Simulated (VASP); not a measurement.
# Te2Pt (Moncheite) with PBE + D3(BJ): from relaxation to properties, part 2 of 2

Aim: relax Te2Pt (Moncheite) with PBE + D3(BJ), compute its properties on that cell and hold them against experiment. The start is a cell from a database of measured crystal structures.

VASP 6.6.1, plane waves and PAW; the level of theory is named at each step.

Still holding for the runs below: The k-mesh is coarse for a metal.

So far. Step 5 (Total and projected DOS (PBE + D3(BJ))): The finer mesh and the other smearing move the Fermi level by +0.04 eV from the 6×6×4 run, a small shift, which tests the Fermi level alone. Of the states within 0.3 eV of the Fermi level, the largest shares in the PAW spheres are Te p 30 % and Pt d 29 %. The rest lies in smaller channels or between the spheres. The relaxed cell has a = 4.046, c = 5.124 Å (conventional setting).

The database entry behind the starting cell differs from later determinations by our own check (about 0.4 % short, ideal inner coordinate), so it need not match the best structure at ambient conditions.

### 7. Core levels (PBE + D3(BJ))

Core levels shift with the potential at each site, so they tell like atoms on unlike sites apart.

Input file INCAR:

```
SYSTEM = Te2Pt
PREC = Accurate
ENCUT = 400
EDIFF = 1E-06
NELM = 100
ISMEAR = 0
SIGMA = 0.05
LREAL = .FALSE.
ALGO = Normal
GGA = PE
IVDW = 12
NBANDS = 17
LORBIT = 11
LWAVE = .FALSE.
LCHARG = .FALSE.
KPAR = 2
ICORELEVEL = 1
```

Input file POSCAR:

```
Te2Pt
1.0
    4.0457316313      0.0000000000      0.0000000000
   -2.0228658157      3.5037063697      0.0000000000
    0.0000000000      0.0000000000      5.1244101219
Te Pt
2 1
Direct
    0.3333333333      0.6666666667      0.2653140221
    0.6666666667      0.3333333333      0.7346859779
    0.0000000000      0.0000000000      0.0000000000
```

Input file KPOINTS:

```
Automatic mesh
0
Gamma
6 6 4
0 0 0
```

Potentials, in the order of the species: Te and Pt (PBE family, release 64).

Launch:

```bash
$ mpirun -np 2 vasp_std
```

Wall time 4.8 s (2 MPI ranks of AMD EPYC 9R45, shared host); peak memory 0.32 GiB.

These are scalar-relativistic Kohn-Sham levels of the ground state, with no core hole, so they are not binding energies.

Numbers from this step:

```yaml
scf_cycles: 13
irreducible_k_points: 24
free_energy_toten: -15.21 eV
fermi_energy: 8.835 eV
pressure: 0.05375 GPa
```

Kohn-Sham core levels. Core levels, by row:

```
atom  shell  level below the Fermi level (eV)
 Te1     1s                             31617
 Te1     2s                              4845
 Te1     2p                              4348
 Te1     3s                             960.7
 Te1     3p                             799.4
 Te1     3d                             555.6
 Te1     4s                             160.2
 Te1     4p                             110.2
 Te1     4d                             37.54
 Te2     1s                             31617
 Te2     2s                              4845
 Te2     2p                              4348
 Te2     3s                             960.7
 Te2     3p                             799.4
 Te2     3d                             555.6
 Te2     4s                             160.2
 Te2     4p                             110.2
 Te2     4d                             37.54
 Pt3     1s                             78399
 Pt3     2s                             13769
 Pt3     2p                             11929
 Pt3     3s                              3233
 Pt3     3p                              2697
 Pt3     3d                              2117
 Pt3     4s                             692.8
 Pt3     4p                             517.3
 Pt3     4d                             304.4
 Pt3     4f                             67.78
 Pt3     5s                             99.29
 Pt3     5p                              53.4
```

Atoms of one element give levels within 0.1 eV of each other.

### 8. Bands along the symmetry lines (PBE + D3(BJ) + SOC)

This step: PBE with D3(BJ), spin-orbit coupling; plane waves and PAW (Te, Pt) (VASP 6.6.1).

Levels along the symmetry lines show where the bands peak and cross; KPOINTS_OPT computes them in the converged potential. Spin-orbit coupling needs spinors and the noncollinear program, where each band holds one electron.

INCAR: that of step 7 with these lines changed.

```diff
@@ -11,3 +11,9 @@
 IVDW = 12
-NBANDS = 17
+LNONCOLLINEAR = .TRUE.
+MAGMOM = 0 0 0 0 0 0 0 0 0
+NBANDS = 34
+GGA_COMPAT = .FALSE.
+LASPH = .TRUE.
+LSORBIT = .TRUE.
+LMAXMIX = 4
 LORBIT = 11
@@ -16,2 +22 @@
 KPAR = 2
-ICORELEVEL = 1
```

POSCAR is that of step 7.

Input file KPOINTS:

```
Automatic mesh
0
Gamma
5 5 3
0 0 0
```

Input file KPOINTS_OPT:

```
Line mode
16
Line-mode
Reciprocal
  0.00000000   0.00000000   0.00000000 GAMMA
  0.50000000   0.00000000   0.00000000 M

  0.50000000   0.00000000   0.00000000 M
  0.33333333   0.33333333   0.00000000 K

  0.33333333   0.33333333   0.00000000 K
  0.00000000   0.00000000   0.00000000 GAMMA

  0.00000000   0.00000000   0.00000000 GAMMA
  0.00000000   0.00000000   0.50000000 A

  0.00000000   0.00000000   0.50000000 A
  0.50000000   0.00000000   0.50000000 L

  0.50000000   0.00000000   0.50000000 L
  0.33333333   0.33333333   0.50000000 H

  0.33333333   0.33333333   0.50000000 H
  0.00000000   0.00000000   0.50000000 A

  0.50000000   0.00000000   0.50000000 L
  0.50000000   0.00000000   0.00000000 M

  0.33333333   0.33333333   0.00000000 K
  0.33333333   0.33333333   0.50000000 H
```

Launch:

```bash
$ mpirun -np 2 vasp_ncl
```

Elapsed: 70 s, on 2 MPI ranks; peak memory 0.56 GiB.

LASPH is switched on together with spin-orbit coupling, so the change from the scalar run holds both.

This step gave:

* SCF cycles: 15
* bands: 34
* irreducible k-points: 12
* free energy (TOTEN): -15.74 eV
* energy at zero smearing: -15.74 eV
* Fermi energy: 8.783 eV
* pressure: 0.4141 GPa

On-site spin-orbit energy by atom:

```
atom  on-site spin-orbit energy (eV)
 Te1                          -0.195
 Te2                          -0.195
 Pt3                          -0.675
```

The electronic bands at the labelled points (eV, zero at the Fermi level; # counts the bands kept):

```
          point    #15    #16    #17    #18    #19    #20    #21    #22
              Γ  -0.03  -0.03   0.83   0.83   0.94   0.94   1.76   1.76
0.47 of the way  -1.73  -1.73  -0.84  -0.84   1.63   1.63   2.02   2.02
              M  -3.08  -3.08  -2.65  -2.65   0.18   0.18   2.66   2.66
0.53 of the way  -2.51  -2.51  -1.49  -1.49  -0.05  -0.05   1.12   1.12
              K  -1.82  -1.82  -1.64  -1.64  -0.14  -0.14  -0.06  -0.06
0.47 of the way  -2.28  -2.28  -0.04  -0.04   0.63   0.63   1.66   1.66
              Γ  -0.03  -0.03   0.83   0.83   0.94   0.94   1.76   1.76
0.47 of the way  -0.52  -0.52   0.44   0.44   1.42   1.42   1.64   1.64
              A  -1.30  -1.30  -0.89  -0.89   2.16   2.16   2.41   2.41
0.47 of the way  -1.08  -1.08  -0.78  -0.78   0.74   0.74   0.98   0.98
              L  -2.35  -2.35  -0.57  -0.57   0.33   0.33   1.44   1.44
0.47 of the way  -2.37  -2.37  -1.90  -1.90   1.66   1.66   2.27   2.27
              H  -2.57  -2.57  -2.39  -2.39   2.53   2.53   2.80   2.80
0.47 of the way  -1.61  -1.61  -1.37  -1.37   0.60   0.60   1.86   1.86
              A  -1.30  -1.30  -0.89  -0.89   2.16   2.16   2.41   2.41
      jump to L  -2.35  -2.35  -0.57  -0.57   0.33   0.33   1.44   1.44
0.47 of the way  -2.79  -2.79  -1.52  -1.52   1.22   1.22   1.52   1.52
              M  -3.08  -3.08  -2.65  -2.65   0.18   0.18   2.66   2.66
      jump to K  -1.82  -1.82  -1.64  -1.64  -0.14  -0.14  -0.06  -0.06
0.53 of the way  -2.35  -2.35  -2.18  -2.18   1.33   1.33   1.42   1.42
              H  -2.57  -2.57  -2.39  -2.39   2.53   2.53   2.80   2.80
```

Of the projections kept (Te, Pt), the largest for each band there; the rest of the weight can lie on other orbitals:

```
point      #15      #16      #17      #18      #19      #20      #21      #22
    Γ  Te 0.85  Te 0.85  Te 0.52  Te 0.52  Te 0.60  Te 0.60  Te 0.98  Te 0.98
    M  Pt 0.95  Pt 0.95  Pt 0.80  Pt 0.80  Pt 0.65  Pt 0.65  Te 0.65  Te 0.65
    K  Te 0.52  Te 0.52  Pt 0.66  Pt 0.66  Pt 0.61  Pt 0.61  Pt 0.66  Pt 0.66
    Γ  Te 0.85  Te 0.85  Te 0.52  Te 0.52  Te 0.60  Te 0.60  Te 0.98  Te 0.98
    A  Pt 0.51  Pt 0.51  Te 0.92  Te 0.92  Te 0.55  Te 0.55  Te 0.60  Te 0.60
    L  Te 0.75  Te 0.75  Te 0.83  Te 0.83  Pt 0.52  Pt 0.52  Pt 0.56  Pt 0.56
```

At these settings, which differ from those of the relaxation, the cell is under a pressure of 0.4 GPa.

### 9. Summary of results

| Item | Value |
| --- | --- |
| relaxed volume | 24.21 Å³/atom |
| relaxed conventional cell a, b, c | 4.046, 4.046, 5.124 Å; angles 90.0, 90.0, 120.0° |
| space group after relaxing, within 0.02 Å | P-3m1 (No. 164) |
| band gap | none, a metal |
| DOS at the Fermi level | 1.01 states/eV/cell |
| highest zone-centre mode | 171 cm⁻¹ |
| shallowest level of the frozen cores | Te1 4d, 37.5 eV deep |
| band gap (PBE + D3(BJ) + SOC) | none, a metal |

What this shows: With PBE + D3(BJ), Te2Pt (Moncheite) relaxes to 24.21 Å³/atom in space group P-3m1 (held by the symmetry of the run) and comes out as a metal. Against the listed cell the volume lies +0.3 % (a +0.9 %, c -1.5 %). Bands along the symmetry lines (PBE + D3(BJ)): Of the bands kept, 3 cross the Fermi level on this path. Vibrations at Γ (PBE + D3(BJ)): The highest mode in this list at Γ, 170.9 cm⁻¹, has its largest share on Pt (57 % of the kinetic energy). Bands along the symmetry lines (PBE + D3(BJ) + SOC): Of the bands kept, 6 cross the Fermi level on this path (spinor bands, one electron each). LASPH was switched on together with spin-orbit coupling, so shifts put down to the coupling hold both changes. The k-sampling is coarse for a metal, so the Fermi level, pressures and the shape of the cell carry errors. Modes at Γ alone can't show that the crystal is stable at other wave vectors. No search among competing phases was made, and a listed structure need not be the one stable at ambient conditions. All values are for a static lattice at zero temperature.

Comparison with the measured values:

| quantity | measured | PBE with D3(BJ) |
| --- | --- | --- |
| lattice constant a (Å) | 4.025 | 4.046 (+0.5 %) |
| lattice constant c (Å) | 5.224 | 5.124 (-1.9 %) |
| Raman mode, Eg (cm⁻¹) | 110 | 105 (-4.9 %) |
| Raman mode, A1g (cm⁻¹) | 157 | 154 (-1.8 %) |

Measured values from arxiv:2312.15371 (2024) and arxiv:1607.03643 (2016).

How well it matches: The lattice constant a is off by +0.5 %: good agreement. The lattice constant c is off by -1.9 %: fair agreement. The Raman mode is off by -4.9 %: fair agreement. The Raman mode is off by -1.8 %: good agreement. The grades are ours: good and fair within 0.7 and 1.5 % for the lattice constant a, 0.8 and 2 % for the lattice constant c and 3 and 7 % for the Raman mode. Zero-point motion and thermal expansion (measured at up to 300 K) are not in the computed lattice constants and Raman mode.

[Lines on the potential files, build, host, timing and source positions are cut from VASP's logs without a mark.]

[Logs are printed without paths, hosts, clocks, repeated set-up lines and the standing remarks that a program may print on its own settings, such as how far it seeks lower states.]

[Hosts, paths, dates, database ids (printed as entryN), source tags and the programs' standing remarks are cut or masked in the printed files.]

[A measured line is paired with the nearest computed mode of its activity, which favours agreement.]

[In band tables of VASP the shares of atoms and orbitals are scaled to a sum of 1 inside the atoms' spheres.]
